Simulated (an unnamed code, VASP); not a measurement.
# TaSe2 in two plane-wave programs, part 2 of 2

Aim: how closely do two programs agree when they are given the same cell, functional and k mesh? The cell is taken from a series of runs on this material, whose earlier steps may have relaxed, scaled, displaced or heated it; both programs get it as it stands.

VASP 6.6.1 and the unnamed code.

So far: Starting point; the unnamed code: zone-centre phonons, LDA; VASP: zone-centre phonons, LDA.

## 3. VASP: zone-centre phonons, LDA (continued)

Level of this step: LDA; plane waves and PAW (Ta_pv, Se) (VASP).

Parts of OUTCAR (step 3):

```text
ion  position               nearest neighbor table
   1  0.000  0.000  0.250-   3 2.57   5 2.57   3 2.57   5 2.57   3 2.57   5 2.57
   2  0.000  0.000  0.750-   4 2.57   6 2.57   4 2.57   6 2.57   4 2.57   6 2.57
   3  0.333  0.667  0.113-   1 2.57   1 2.57   1 2.57
   4  0.667  0.333  0.613-   2 2.57   2 2.57   2 2.57
   5  0.333  0.667  0.387-   1 2.57   1 2.57   1 2.57
   6  0.667  0.333  0.887-   2 2.57   2 2.57   2 2.57

  LATTYP: Found a hexagonal cell.
 ALAT       =     3.3885838691
 C/A-ratio  =     3.5827975081

 Subroutine GETGRP returns: Found 24 space group operations
 (whereof 12 operations were pure point group operations)

The static configuration has the point symmetry D_3d.
 The point group associated with its full space group is D_6h.

 Found     14 irreducible k-points:

   k-points           NKPTS =     14   k-points in BZ     NKDIM =     14   number of bands    NBANDS=     29

   dimension x,y,z NGX =    28 NGY =   28 NGZ =   90
   dimension x,y,z NGXF=    56 NGYF=   56 NGZF=  180

   ENCUT  =  500.0 eV  36.75 Ry    6.06 a.u.   6.18  6.18 22.14*2*pi/ulx,y,z

   NELECT =      46.0000    total number of electrons

 k-points in reciprocal lattice and weights: Automatic mesh
   0.00000000  0.00000000  0.00000000       0.014
   0.16666667 -0.00000000  0.00000000       0.083
   0.33333333 -0.00000000  0.00000000       0.083
   0.50000000 -0.00000000  0.00000000       0.042
   0.16666667  0.16666667  0.00000000       0.083
   0.33333333  0.16666667  0.00000000       0.167
   0.33333333  0.33333333  0.00000000       0.028
   0.00000000  0.00000000  0.50000000       0.014
   0.16666667 -0.00000000  0.50000000       0.083
[...]
0.33333333  0.16666667  0.50000000       0.167
   0.33333333  0.33333333  0.50000000       0.028

 average (electrostatic) potential at core
       1 -38.1931       2 -38.1931       3 -59.1339       4 -59.1339       5 -59.1339
       6 -59.1339

  Total        0.5235333      0.5235333      0.5342487     -0.0000000      0.0000000      0.0000000
  in kB        6.9477996      6.9477996      7.0900040     -0.0000000      0.0000000      0.0000000
  external PRESSURE =       6.9952011 kB  Pullay stress =       0.0000000 kB

  energy-cutoff  :      500.00
  volume of cell :      120.73
      direct lattice vectors                 reciprocal lattice vectors
     3.388583869  0.000000000  0.000000000     0.295108529  0.170380988  0.000000000
    -1.694291935  2.934599713  0.000000000     0.000000000  0.340761977  0.000000000
     0.000000000  0.000000000 12.140609842     0.000000000  0.000000000  0.082368185

 POSITION                                       TOTAL-FORCE (eV/Angst)
 -----------------------------------------------------------------------------------
      0.00000      0.00000      3.03515        -0.000000      0.000000      0.000000
      0.00000      0.00000      9.10546         0.000000     -0.000000      0.000000
     -0.00000      1.95640      1.37441        -0.000000      0.000000     -0.095687
      1.69429      0.97820      7.44472         0.000000      0.000000     -0.095687
     -0.00000      1.95640      4.69589         0.000000     -0.000000      0.095687
      1.69429      0.97820     10.76620        -0.000000     -0.000000      0.095687
 -----------------------------------------------------------------------------------
    total drift:                                0.000000      0.000000      0.000000

 Eigenvectors and eigenvalues of the dynamical matrix
 ----------------------------------------------------

   1 f  =    8.486194 THz    53.320331 2PiTHz  283.068973 cm-1    35.096064 meV
             X         Y         Z           dx          dy          dz
      0.000000  0.000000  3.035152     0.000000    0.000000    0.464883
      0.000000  0.000000  9.105457     0.000000   -0.000000   -0.464883
     -0.000000  1.956400  1.374412    -0.000000   -0.000000   -0.376752
      1.694292  0.978200  7.444717    -0.000000    0.000000    0.376752
     -0.000000  1.956400  4.695893    -0.000000   -0.000000   -0.376752
      1.694292  0.978200 10.766197    -0.000000    0.000000    0.376752

   2 f  =    8.226212 THz    51.686817 2PiTHz  274.396909 cm-1    34.020866 meV
             X         Y         Z           dx          dy          dz
      0.000000  0.000000  3.035152    -0.000000    0.000000    0.483460
      0.000000  0.000000  9.105457    -0.000000    0.000000    0.483460
     -0.000000  1.956400  1.374412    -0.000000   -0.000000   -0.364874
      1.694292  0.978200  7.444717     0.000000   -0.000000   -0.364874
     -0.000000  1.956400  4.695893    -0.000000   -0.000000   -0.364874
      1.694292  0.978200 10.766197     0.000000   -0.000000   -0.364874

   3 f  =    7.130787 THz    44.804059 2PiTHz  237.857466 cm-1    29.490554 meV
             X         Y         Z           dx          dy          dz
      0.000000  0.000000  3.035152    -0.000000   -0.000000    0.000000
      0.000000  0.000000  9.105457    -0.000000    0.000000    0.000000
     -0.000000  1.956400  1.374412    -0.000000    0.000000   -0.500000
      1.694292  0.978200  7.444717     0.000000   -0.000000   -0.500000
     -0.000000  1.956400  4.695893    -0.000000    0.000000    0.500000
      1.694292  0.978200 10.766197     0.000000   -0.000000    0.500000

   4 f  =    6.967566 THz    43.778510 2PiTHz  232.412996 cm-1    28.815526 meV
             X         Y         Z           dx          dy          dz
      0.000000  0.000000  3.035152    -0.000000    0.000000    0.000000
      0.000000  0.000000  9.105457    -0.000000    0.000000   -0.000000
     -0.000000  1.956400  1.374412     0.000000   -0.000000    0.500000
      1.694292  0.978200  7.444717     0.000000   -0.000000   -0.500000
     -0.000000  1.956400  4.695893     0.000000   -0.000000   -0.500000
      1.694292  0.978200 10.766197     0.000000   -0.000000    0.500000

   5 f  =    6.661969 THz    41.858385 2PiTHz  222.219361 cm-1    27.551677 meV
             X         Y         Z           dx          dy          dz
      0.000000  0.000000  3.035152     0.323031   -0.358627    0.000000
      0.000000  0.000000  9.105457     0.323031   -0.358627    0.000000
     -0.000000  1.956400  1.374412    -0.244553    0.271501   -0.000000
      1.694292  0.978200  7.444717    -0.244553    0.271501   -0.000000
     -0.000000  1.956400  4.695893    -0.244553    0.271501   -0.000000
      1.694292  0.978200 10.766197    -0.244553    0.271501    0.000000

   6 f  =    6.661969 THz    41.858385 2PiTHz  222.219361 cm-1    27.551677 meV
             X         Y         Z           dx          dy          dz
      0.000000  0.000000  3.035152    -0.358627   -0.323031   -0.000000
      0.000000  0.000000  9.105457    -0.358627   -0.323031    0.000000
     -0.000000  1.956400  1.374412     0.271501    0.244553    0.000000
      1.694292  0.978200  7.444717     0.271501    0.244553   -0.000000
     -0.000000  1.956400  4.695893     0.271501    0.244553   -0.000000
      1.694292  0.978200 10.766197     0.271501    0.244553    0.000000

   7 f  =    6.604769 THz    41.498986 2PiTHz  220.311371 cm-1    27.315116 meV
             X         Y         Z           dx          dy          dz
      0.000000  0.000000  3.035152     0.322032   -0.357526   -0.000000
      0.000000  0.000000  9.105457    -0.322032    0.357526   -0.000000
     -0.000000  1.956400  1.374412    -0.245205    0.272231    0.000000
      1.694292  0.978200  7.444717     0.245205   -0.272231    0.000000
     -0.000000  1.956400  4.695893    -0.245205    0.272231   -0.000000
      1.694292  0.978200 10.766197     0.245205   -0.272231   -0.000000

   8 f  =    6.604769 THz    41.498986 2PiTHz  220.311371 cm-1    27.315116 meV
             X         Y         Z           dx          dy          dz
      0.000000  0.000000  3.035152     0.357526    0.322032    0.000000
      0.000000  0.000000  9.105457    -0.357526   -0.322032   -0.000000
     -0.000000  1.956400  1.374412    -0.272231   -0.245205    0.000000
      1.694292  0.978200  7.444717     0.272231    0.245205    0.000000
     -0.000000  1.956400  4.695893    -0.272231   -0.245205    0.000000
      1.694292  0.978200 10.766197     0.272231    0.245205   -0.000000

   9 f  =    4.417189 THz    27.754020 2PiTHz  147.341579 cm-1    18.268019 meV
             X         Y         Z           dx          dy          dz
      0.000000  0.000000  3.035152    -0.000000   -0.000000    0.000000
      0.000000  0.000000  9.105457     0.000000   -0.000000    0.000000
     -0.000000  1.956400  1.374412    -0.334639    0.371506    0.000000
      1.694292  0.978200  7.444717    -0.334639    0.371506    0.000000
     -0.000000  1.956400  4.695893     0.334639   -0.371506    0.000000
      1.694292  0.978200 10.766197     0.334639   -0.371506    0.000000

  10 f  =    4.417189 THz    27.754020 2PiTHz  147.341579 cm-1    18.268019 meV
             X         Y         Z           dx          dy          dz
      0.000000  0.000000  3.035152     0.000000   -0.000000    0.000000
      0.000000  0.000000  9.105457    -0.000000    0.000000    0.000000
     -0.000000  1.956400  1.374412     0.371506    0.334639    0.000000
      1.694292  0.978200  7.444717     0.371506    0.334639    0.000000
     -0.000000  1.956400  4.695893    -0.371506   -0.334639    0.000000
      1.694292  0.978200 10.766197    -0.371506   -0.334639    0.000000

  11 f  =    4.353680 THz    27.354980 2PiTHz  145.223143 cm-1    18.005367 meV
             X         Y         Z           dx          dy          dz
      0.000000  0.000000  3.035152     0.000000   -0.000000    0.000000
      0.000000  0.000000  9.105457    -0.000000    0.000000   -0.000000
     -0.000000  1.956400  1.374412    -0.334635    0.371509    0.000000
      1.694292  0.978200  7.444717     0.334635   -0.371509   -0.000000
     -0.000000  1.956400  4.695893     0.334635   -0.371509    0.000000
      1.694292  0.978200 10.766197    -0.334635    0.371509   -0.000000

  12 f  =    4.353680 THz    27.354980 2PiTHz  145.223143 cm-1    18.005367 meV
             X         Y         Z           dx          dy          dz
      0.000000  0.000000  3.035152     0.000000   -0.000000    0.000000
      0.000000  0.000000  9.105457     0.000000    0.000000   -0.000000
     -0.000000  1.956400  1.374412     0.371509    0.334635    0.000000
      1.694292  0.978200  7.444717    -0.371509   -0.334635   -0.000000
     -0.000000  1.956400  4.695893    -0.371509   -0.334635    0.000000
      1.694292  0.978200 10.766197     0.371509    0.334635   -0.000000

  13 f  =    1.457942 THz     9.160522 2PiTHz   48.631724 cm-1     6.029563 meV
             X         Y         Z           dx          dy          dz
      0.000000  0.000000  3.035152     0.000000    0.000000   -0.532808
      0.000000  0.000000  9.105457    -0.000000   -0.000000    0.532808
     -0.000000  1.956400  1.374412     0.000000    0.000000   -0.328722
      1.694292  0.978200  7.444717    -0.000000   -0.000000    0.328722
     -0.000000  1.956400  4.695893     0.000000    0.000000   -0.328722
      1.694292  0.978200 10.766197    -0.000000   -0.000000    0.328722
    [... 43 further lines ...]
     -0.000000  1.956400  4.695893    -0.000000    0.000000    0.341858
      1.694292  0.978200 10.766197    -0.000000    0.000000    0.341858

 ELASTIC MODULI CONTR FROM IONIC RELAXATION (kBar)
 Direction    XX          YY          ZZ          XY          YZ          ZX
 --------------------------------------------------------------------------------
 XX        -417.4746   -236.5556   -762.9284      0.0000      0.0000     -0.0000
 YY        -236.5556   -417.4746   -762.9284      0.0000      0.0000      0.0000
 ZZ        -762.9284   -762.9284  -1779.9172      0.0000      0.0000     -0.0000
 XY           0.0000      0.0000      0.0000    -90.4595     -0.0000      0.0000
 YZ          -0.0000      0.0000      0.0000      0.0000   -739.1516      0.0000
 ZX          -0.0000      0.0000     -0.0000      0.0000      0.0000   -648.7764
 --------------------------------------------------------------------------------
```

## 4. Side by side

Known differences besides the potentials themselves: the two LDA forms differ slightly; the data sets hold 90 valence electrons in the unnamed code (on its default PAW (the set named soft_2) files) and 46 in VASP; the cutoff is 260 eV in the unnamed code and 500 eV in VASP; VASP's log shows a relativistic correction to its local exchange, the unnamed code's none; the unnamed code's log warns that its cutoff lies below the recommended one. Total energies have different zeros and are not compared.

Zone-centre modes by rising frequency (cm⁻¹; imaginary ones negative):

```csv
program,modes
unnamed code,"0.0, 0.0, 0.0, 26.5, 26.5, 40.7, 139.9, 139.9, 142.4, 142.4, 213.2, 217.9, 217.9, 220.3, 220.3, 230.6, 234.4, 279.3"
VASP,"-0.4, 0.0, 0.0, 28.3, 28.3, 48.6, 145.2, 145.2, 147.3, 147.3, 220.3, 220.3, 222.2, 222.2, 232.4, 237.9, 274.4, 283.1"
```

The two lists differ in the order or number of single and degenerate modes, so they aren't paired one by one; the r.m.s. figure in the results sets the two lists side by side in order.

## 5. Results

| Item | Value |
| --- | --- |
| r.m.s. difference of the optical zone-centre modes, each program's sorted by frequency (zone-centre phonons, LDA) | 12 cm⁻¹ |

The r.m.s. difference of the optical zone-centre modes, each program's sorted by frequency is 12 cm⁻¹ (zone-centre phonons, LDA). The data sets hold unlike numbers of valence electrons (90 in the unnamed code and 46 in VASP), so part of the differences may come from the potentials. What causes the difference of the zone-centre phonons, LDA pair stays open here; the unnamed code's own log doubts the convergence of this run. Such differences can come from data sets, numerical settings and the points named under the comparisons, not from the functional's error against experiment.

What the underlying runs cost (DFPT phonons, LDA, TaSe2, 6 atoms, k-mesh 6×6×2), on shared hosts:

| program | cutoff | hardware | wall time |
| --- | --- | --- | --- |
| VASP | 500 eV | 2 MPI ranks of Intel Xeon Platinum 8488C (Sapphire Rapids) | not given |
| unnamed code | 260 eV | 1 × NVIDIA GB200 (shared by up to 2 runs) with 16 threads of Arm Neoverse V2 | 2.7 s |

[Lines on the potential files, build, host, timing and source positions are cut from VASP's logs without a mark.]

[Logs are printed without paths, hosts, clocks, repeated set-up lines and the standing remarks that a program may print on its own settings, such as how far it seeks lower states.]

[Hosts, paths, dates, database ids (printed as entryN), source tags and the programs' standing remarks are cut or masked in the printed files.]

[VASP runs that did not converge can be left out without a line of their own.]
